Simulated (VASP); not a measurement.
# RbSbO3 (Pm-3m) in VASP: further runs

RbSbO3 is run at these levels: r2SCAN; tasks: single point.

Everything below comes from runs of VASP 6.6.1. Logs are shortened: lines on timing, memory, paths and dates and some standing lists are left out, and cuts for length are marked.

**1. The cell of the first run**

It takes space group Pm-3m (No. 221, cubic). Conventional cell: a = 3.952 Å, b = 3.952 Å, c = 3.952 Å, α = 90.00°, β = 90.00°, γ = 90.00°. Rb (site symmetry m-3m) has 12 O at 2.79 Å and 8 Sb at 3.42 Å within 3.7 Å. Within 2.6 Å of Sb (site symmetry m-3m) lie 6 O at 1.98 Å. O (site symmetry 4/mmm) has 2 Sb at 1.98 Å within 2.6 Å.

**2. Single point, r2SCAN**

POSCAR reads:

```
RbSbO3
1.0
    3.9523934102      0.0000000000      0.0000000000
    0.0000000000      3.9523934102      0.0000000000
    0.0000000000      0.0000000000      3.9523934102
Rb Sb O
1 1 3
Direct
    0.0000000000      0.0000000000      0.0000000000
    0.5000000000      0.5000000000      0.5000000000
    0.5000000000      0.5000000000      0.0000000000
    0.5000000000      0.0000000000      0.5000000000
    0.0000000000      0.5000000000      0.5000000000
```

INCAR.step1 reads:

```
ALGO = Normal ; EDIFF = 1E-4
ENCUT = 520 ; GGA = PE
ISMEAR = -1 ; LASPH = True
LCHARG = False ; LREAL = False
LWAVE = True ; NBANDS = 24
NELM = 60 ; PREC = Accurate
SIGMA = 0.1
```

INCAR.step2 reads:

```
ALGO = Normal ; EDIFF = 1E-7
ENCUT = 520 ; ISIF = 2
ISMEAR = -1 ; ISTART = 1
LASPH = True ; LCHARG = False
LMIXTAU = True ; LREAL = False
LWAVE = False ; METAGGA = R2SCAN
NBANDS = 24 ; NELM = 60
PREC = Accurate ; SIGMA = 0.1
```

KPOINTS reads:

```
k-points
0
Gamma
  4 4 4
```

Potentials or basis: VASP PAW PBE potentials, release 64 (Rb_sv, Sb, O).

Command:

```sh
cat potpaw_PBE.64/Rb_sv/POTCAR potpaw_PBE.64/Sb/POTCAR potpaw_PBE.64/O/POTCAR > POTCAR
cp INCAR.step1 INCAR
mpirun -np 1 vasp_std > vasp.out
cp INCAR.step2 INCAR
mpirun -np 1 vasp_std > vasp.out
```

OUTCAR:

```text
EDIFF = 1E-7
   ENCUT = 520
   ISIF = 2
   ISMEAR = -1
   ISTART = 1
   LASPH = True
   LREAL = False
   METAGGA = R2SCAN
   NELM = 60
   PREC = Accurate

 ion  position               nearest neighbor table
   1  0.000  0.000  0.000-   3 2.79   4 2.79   5 2.79   4 2.79   5 2.79   3 2.79   5 2.79   5 2.79
                             3 2.79   4 2.79   4 2.79   3 2.79   2 3.42   2 3.42   2 3.42   2 3.42
   2  0.500  0.500  0.500-   3 1.98   4 1.98   5 1.98   3 1.98   4 1.98   5 1.98   1 3.42   1 3.42
                             1 3.42   1 3.42   1 3.42   1 3.42   1 3.42   1 3.42
   3  0.500  0.500  0.000-   2 1.98   2 1.98   1 2.79   1 2.79   1 2.79   1 2.79
   4  0.500  0.000  0.500-   2 1.98   2 1.98   1 2.79   1 2.79   1 2.79   1 2.79
   5  0.000  0.500  0.500-   2 1.98   2 1.98   1 2.79   1 2.79   1 2.79   1 2.79

  LATTYP: Found a simple cubic cell.
 ALAT       =     3.9523934102

  Lattice vectors:

 A1 = (   3.9523934102,   0.0000000000,   0.0000000000)
 A2 = (   0.0000000000,   3.9523934102,   0.0000000000)
 A3 = (   0.0000000000,   0.0000000000,   3.9523934102)

Analysis of symmetry for initial positions (statically):
=====================================================================
 Subroutine PRICEL returns:
 Original cell was already a primitive cell.

 Routine SETGRP: Setting up the symmetry group for a
 simple cubic supercell.

 Subroutine GETGRP returns: Found 48 space group operations
 (whereof 48 operations were pure point group operations)
 out of a pool of 48 trial point group operations.

The static configuration has the point symmetry O_h .

Analysis of symmetry for dynamics (positions and initial velocities):
=====================================================================
 Subroutine PRICEL returns:
 Original cell was already a primitive cell.

 Routine SETGRP: Setting up the symmetry group for a
 simple cubic supercell.

 Subroutine GETGRP returns: Found 48 space group operations
 (whereof 48 operations were pure point group operations)
 out of a pool of 48 trial point group operations.

The dynamic configuration has the point symmetry O_h .

 Subroutine INISYM returns: Found 48 space group operations
 (whereof 48 operations are pure point group operations),
 and found     1 'primitive' translations

----------------------------------------------------------------------------------------

                                     Primitive cell

  volume of cell :      61.7420

  direct lattice vectors                    reciprocal lattice vectors
     3.952393410  0.000000000  0.000000000     0.253011251  0.000000000  0.000000000
     0.000000000  3.952393410  0.000000000     0.000000000  0.253011251  0.000000000
     0.000000000  0.000000000  3.952393410     0.000000000  0.000000000  0.253011251

  length of vectors
     3.952393410  3.952393410  3.952393410     0.253011251  0.253011251  0.253011251

  position of ions in fractional coordinates (direct lattice)
     0.000000000  0.000000000  0.000000000
     0.500000000  0.500000000  0.500000000
     0.500000000  0.500000000  0.000000000
     0.500000000  0.000000000  0.500000000
     0.000000000  0.500000000  0.500000000

  ion indices of the primitive-cell ions
   primitive index   ion index
                 1           1
                 2           2
                 3           3
                 4           4
                 5           5

----------------------------------------------------------------------------------------

 KPOINTS: k-points

Automatic generation of k-mesh.
 Grid dimensions read from file:
 generate k-points for:    4    4    4

 Generating k-lattice:

  Cartesian coordinates                     Fractional coordinates (reciprocal lattice)
     0.063252813  0.000000000  0.000000000     0.250000000  0.000000000  0.000000000
     0.000000000  0.063252813  0.000000000     0.000000000  0.250000000  0.000000000
     0.000000000  0.000000000  0.063252813     0.000000000  0.000000000  0.250000000

  Length of vectors
     0.063252813  0.063252813  0.063252813

  Shift w.r.t. Gamma in fractional coordinates (k-lattice)
     0.000000000  0.000000000  0.000000000

 Subroutine IBZKPT returns following result:
 ===========================================

 Found     10 irreducible k-points:

 Following reciprocal coordinates:
            Coordinates               Weight
  0.000000  0.000000  0.000000      1.000000
  0.250000  0.000000  0.000000      6.000000
  0.500000  0.000000  0.000000      3.000000
  0.250000  0.250000  0.000000     12.000000
  0.500000  0.250000  0.000000     12.000000
  0.500000  0.500000  0.000000      3.000000
  0.250000  0.250000  0.250000      8.000000
  0.500000  0.250000  0.250000     12.000000
  0.500000  0.500000  0.250000      6.000000
  0.500000  0.500000  0.500000      1.000000
   k-points           NKPTS =     10   k-points in BZ     NKDIM =     10   number of bands    NBANDS=     24
   number of dos      NEDOS =    301   number of ions     NIONS =      5
   total plane-waves  NPLWV =  27000
   dimension x,y,z NGX =    30 NGY =   30 NGZ =   30
   dimension x,y,z NGXF=    60 NGYF=   60 NGZF=   60
   ions per type =               1   1   3
   NGX,Y,Z   is equivalent  to a cutoff of  12.62, 12.62, 12.62 a.u.
   NGXF,Y,Z  is equivalent  to a cutoff of  25.24, 25.24, 25.24 a.u.
 SYSTEM =  unknown system
   PREC   = accura    normal or accurate (medium, high low for compatibility)
   ISTART =      1    job   : 0-new  1-cont  2-samecut
   ICHARG =      0    charge: 1-file 2-atom 10-const
   ISPIN  =      1    spin polarized calculation?
   LNONCOLLINEAR =      F non collinear calculations
   LSORBIT =      F    spin-orbit coupling
   LASPH  =      T    aspherical Exc in radial PAW
   ENCUT  =  520.0 eV  38.22 Ry    6.18 a.u.   7.35  7.35  7.35*2*pi/ulx,y,z
   NELM   =     60;   NELMIN=  2; NELMDL=  0     # of ELM steps
   EDIFF  = 0.1E-06   stopping-criterion for ELM
   LREAL  =      F    real-space projection
   EDIFFG = 0.1E-05   stopping-criterion for IOM
   NSW    =      0    number of steps for IOM
   IBRION =     -1    ionic relax: 0-MD 1-quasi-New 2-CG
   NFREE  =      0    steps in history (QN), initial steepest desc. (CG)
   ISIF   =      2    stress and relaxation
   ISYM   =      2    0-nonsym 1-usesym 2-fastsym
   POTIM  = 0.5000    time-step for ionic-motion
   TEBEG  =    0.0;   TEEND  =   0.0 temperature during run
   PSTRESS=    0.0 pullay stress
   NELECT =      32.0000    total number of electrons
   NUPDOWN=      -1.0000    fix difference up-down
   EMIN   =  10.00;   EMAX   =-10.00  energy-range for DOS
   EFERMI =   0.00;   METHOD = LEGACY
   ISMEAR =    -1;   SIGMA  =   0.10  broadening in eV -4-tet -1-fermi 0-gaus
   EFERMI_NEDOS =   21; number of points for ismear=-14 and -15
   IALGO  =     38    algorithm
   IMIX   =      4    mixing-type and parameters
     AMIX     =   0.40;   BMIX     =  1.00
     AMIX_MAG =   1.60;   BMIX_MAG =  1.00
  volume/ion in A,a.u.               =      12.35        83.33
  Fermi-wavevector in a.u.,A,eV,Ry     =   1.315017  2.485022 23.528138  1.729269
  Thomas-Fermi vector in A             =   2.445229
   LORBIT       =      0    0 simple, 1 ext, 2 COOP (PROOUT), +10 PAW based schemes
   METAGGA = R2SCAN    functional components
   LHFCALC =     F    Hartree Fock is set to
   AEXX    =    0.0000 exact exchange contribution
   IVDW    =     0    specifies the selected vdW correction
   LEPSILON=     F    determine dielectric tensor
   LRPA    =     F    only Hartree local field effects (RPA)
 non-spin polarized calculation
  energy-cutoff  :      520.00
  volume of cell :       61.74
 maximum number of plane-waves:      1743
 NGX is ok and might be reduce to    30
   NGX = 15   NGY = 15   NGZ = 15

 number of electron      31.9999990 magnetization

 Free energy of the ion-electron system (eV)
  ---------------------------------------------------
  ext. energy  EPLUGINS =         0.00000000
  ---------------------------------------------------
  free energy    TOTEN  =       -65.54231159 eV

  energy without entropy =      -65.53089965  energy(sigma->0) =      -65.53660562

 E-fermi :   4.3550     XC(G=0): -11.7708

 val. band max:        4.1335040487   @ k =   0.5000   0.5000   0.5000
 cond. band min:       6.1581676998   @ k =   0.2500   0.0000   0.0000
 fundamental gap:      2.0246636511
 Fermi energy:         4.3550333403

 k-point     1 :       0.0000    0.0000    0.0000
  band No.  band energies     occupation
      1     -20.1274      2.00000
      2     -15.8256      2.00000
      3     -12.9889      2.00000
      4     -12.9889      2.00000
      5      -4.2443      2.00000
      6      -4.2443      2.00000
[... 16 lines left out ...]
     23      14.6170      0.00000
     24      18.4764      0.00000

 k-point     2 :       0.2500    0.0000    0.0000
  band No.  band energies     occupation
      1     -20.0529      2.00000
      2     -15.6873      2.00000
      3     -13.5369      2.00000
      4     -12.9748      2.00000
      5      -3.9832      2.00000
      6      -3.9832      2.00000
[... 16 lines left out ...]
     23      15.2605      0.00000
     24      17.0202      0.00000

 k-point     3 :       0.5000    0.0000    0.0000
  band No.  band energies     occupation
      1     -19.9752      2.00000
      2     -15.4501      2.00000
      3     -14.1558      2.00000
      4     -12.9611      2.00000
      5      -3.6242      2.00000
      6      -3.6242      2.00000
[... 16 lines left out ...]
     23      16.0017      0.00000
     24      17.3419      0.00000
[... 136 lines left out ...]
 k-point     9 :       0.5000    0.5000    0.2500
  band No.  band energies     occupation
      1     -19.8709      2.00000
      2     -14.3096      2.00000
      3     -14.2385      2.00000
      4     -14.2385      2.00000
      5      -6.6594      2.00000
      6      -4.2154      2.00000
[... 16 lines left out ...]
     23      17.2904      0.00000
     24      17.2904      0.00000

 k-point    10 :       0.5000    0.5000    0.5000
  band No.  band energies     occupation
      1     -19.8482      2.00000
      2     -14.1971      2.00000
      3     -14.1971      2.00000
      4     -14.1971      2.00000
      5      -7.6415      2.00000
      6      -4.4757      2.00000
[... 16 lines left out ...]
     23      17.3329      0.00000
     24      17.4926      0.00000

------------------------ aborting loop because EDIFF is reached ----------------------------------------

  FORCE on cell =-STRESS in cart. coord.  units (eV):
  Direction    XX          YY          ZZ          XY          YZ          ZX
  --------------------------------------------------------------------------------------
  -------------------------------------------------------------------------------------
  Total        3.9912889      3.9912889      3.9912889      0.0000000     -0.0000000     -0.0000000
  in kB      103.5722103    103.5722103    103.5722103      0.0000000     -0.0000000     -0.0000000
  external PRESSURE =     103.5722103 kB  Pullay stress =       0.0000000 kB

 VOLUME and BASIS-vectors are now :
 -----------------------------------------------------------------------------
  energy-cutoff  :      520.00
  volume of cell :       61.74
      direct lattice vectors                 reciprocal lattice vectors
     3.952393410  0.000000000  0.000000000     0.253011251  0.000000000  0.000000000
     0.000000000  3.952393410  0.000000000     0.000000000  0.253011251  0.000000000
     0.000000000  0.000000000  3.952393410     0.000000000  0.000000000  0.253011251

 POSITION                                       TOTAL-FORCE (eV/Angst)
 -----------------------------------------------------------------------------------
      0.00000      0.00000      0.00000         0.000000      0.000000      0.000000
      1.97620      1.97620      1.97620         0.000000      0.000000      0.000000
      1.97620      1.97620      0.00000         0.000000      0.000000      0.000000
      1.97620      0.00000      1.97620         0.000000      0.000000      0.000000
      0.00000      1.97620      1.97620         0.000000      0.000000      0.000000
 -----------------------------------------------------------------------------------
    total drift:                                0.000000      0.000000     -0.000000

  FREE ENERGIE OF THE ION-ELECTRON SYSTEM (eV)
  ---------------------------------------------------
  free  energy   TOTEN  =       -65.5423115883 eV

  energy  without entropy=      -65.5308996487  energy(sigma->0) =      -65.53660562
```

It took 49 s on 1 thread of Intel Xeon Platinum 8488C (Sapphire Rapids), shared host; peak memory 0.18 GiB.

Results:

```yaml
Free_energy: -65.5423 eV
Pressure: 10.4 GPa
Band_gap_on_the_k_mesh: zero (band 16 reaches 4.13 eV, above the bottom of band 17 at 3.74 eV)
```

Levels at points of the mesh, in eV from the Fermi level:
| k point | band 13 | band 14 | band 15 | band 16 | band 17 | band 18 | band 19 | band 20 |
| --- | --- | --- | --- | --- | --- | --- | --- | --- |
| (0.00, 0.00, 0.00) | -1.43 | -0.93 | -0.93 | -0.93 | -0.62 | 8.38 | 8.38 | 9.48 |
| (0.50, 0.00, 0.00) | -1.57 | -1.57 | -1.41 | -1.41 | 4.30 | 9.67 | 10.23 | 11.18 |
| (0.50, 0.50, 0.00) | -2.04 | -1.55 | -1.55 | -0.27 | 6.99 | 8.45 | 8.45 | 10.97 |
| (0.50, 0.50, 0.50) | -1.97 | -0.22 | -0.22 | -0.22 | 6.32 | 6.32 | 6.32 | 9.48 |

Caveat: the k points lie up to 0.40 Å⁻¹ apart; the PAW data sets were made with another functional, which shifts forces and pressure a little; spin-orbit coupling is left out, which moves the levels of the heavy elements.

(Continued in part 2 of 2.)
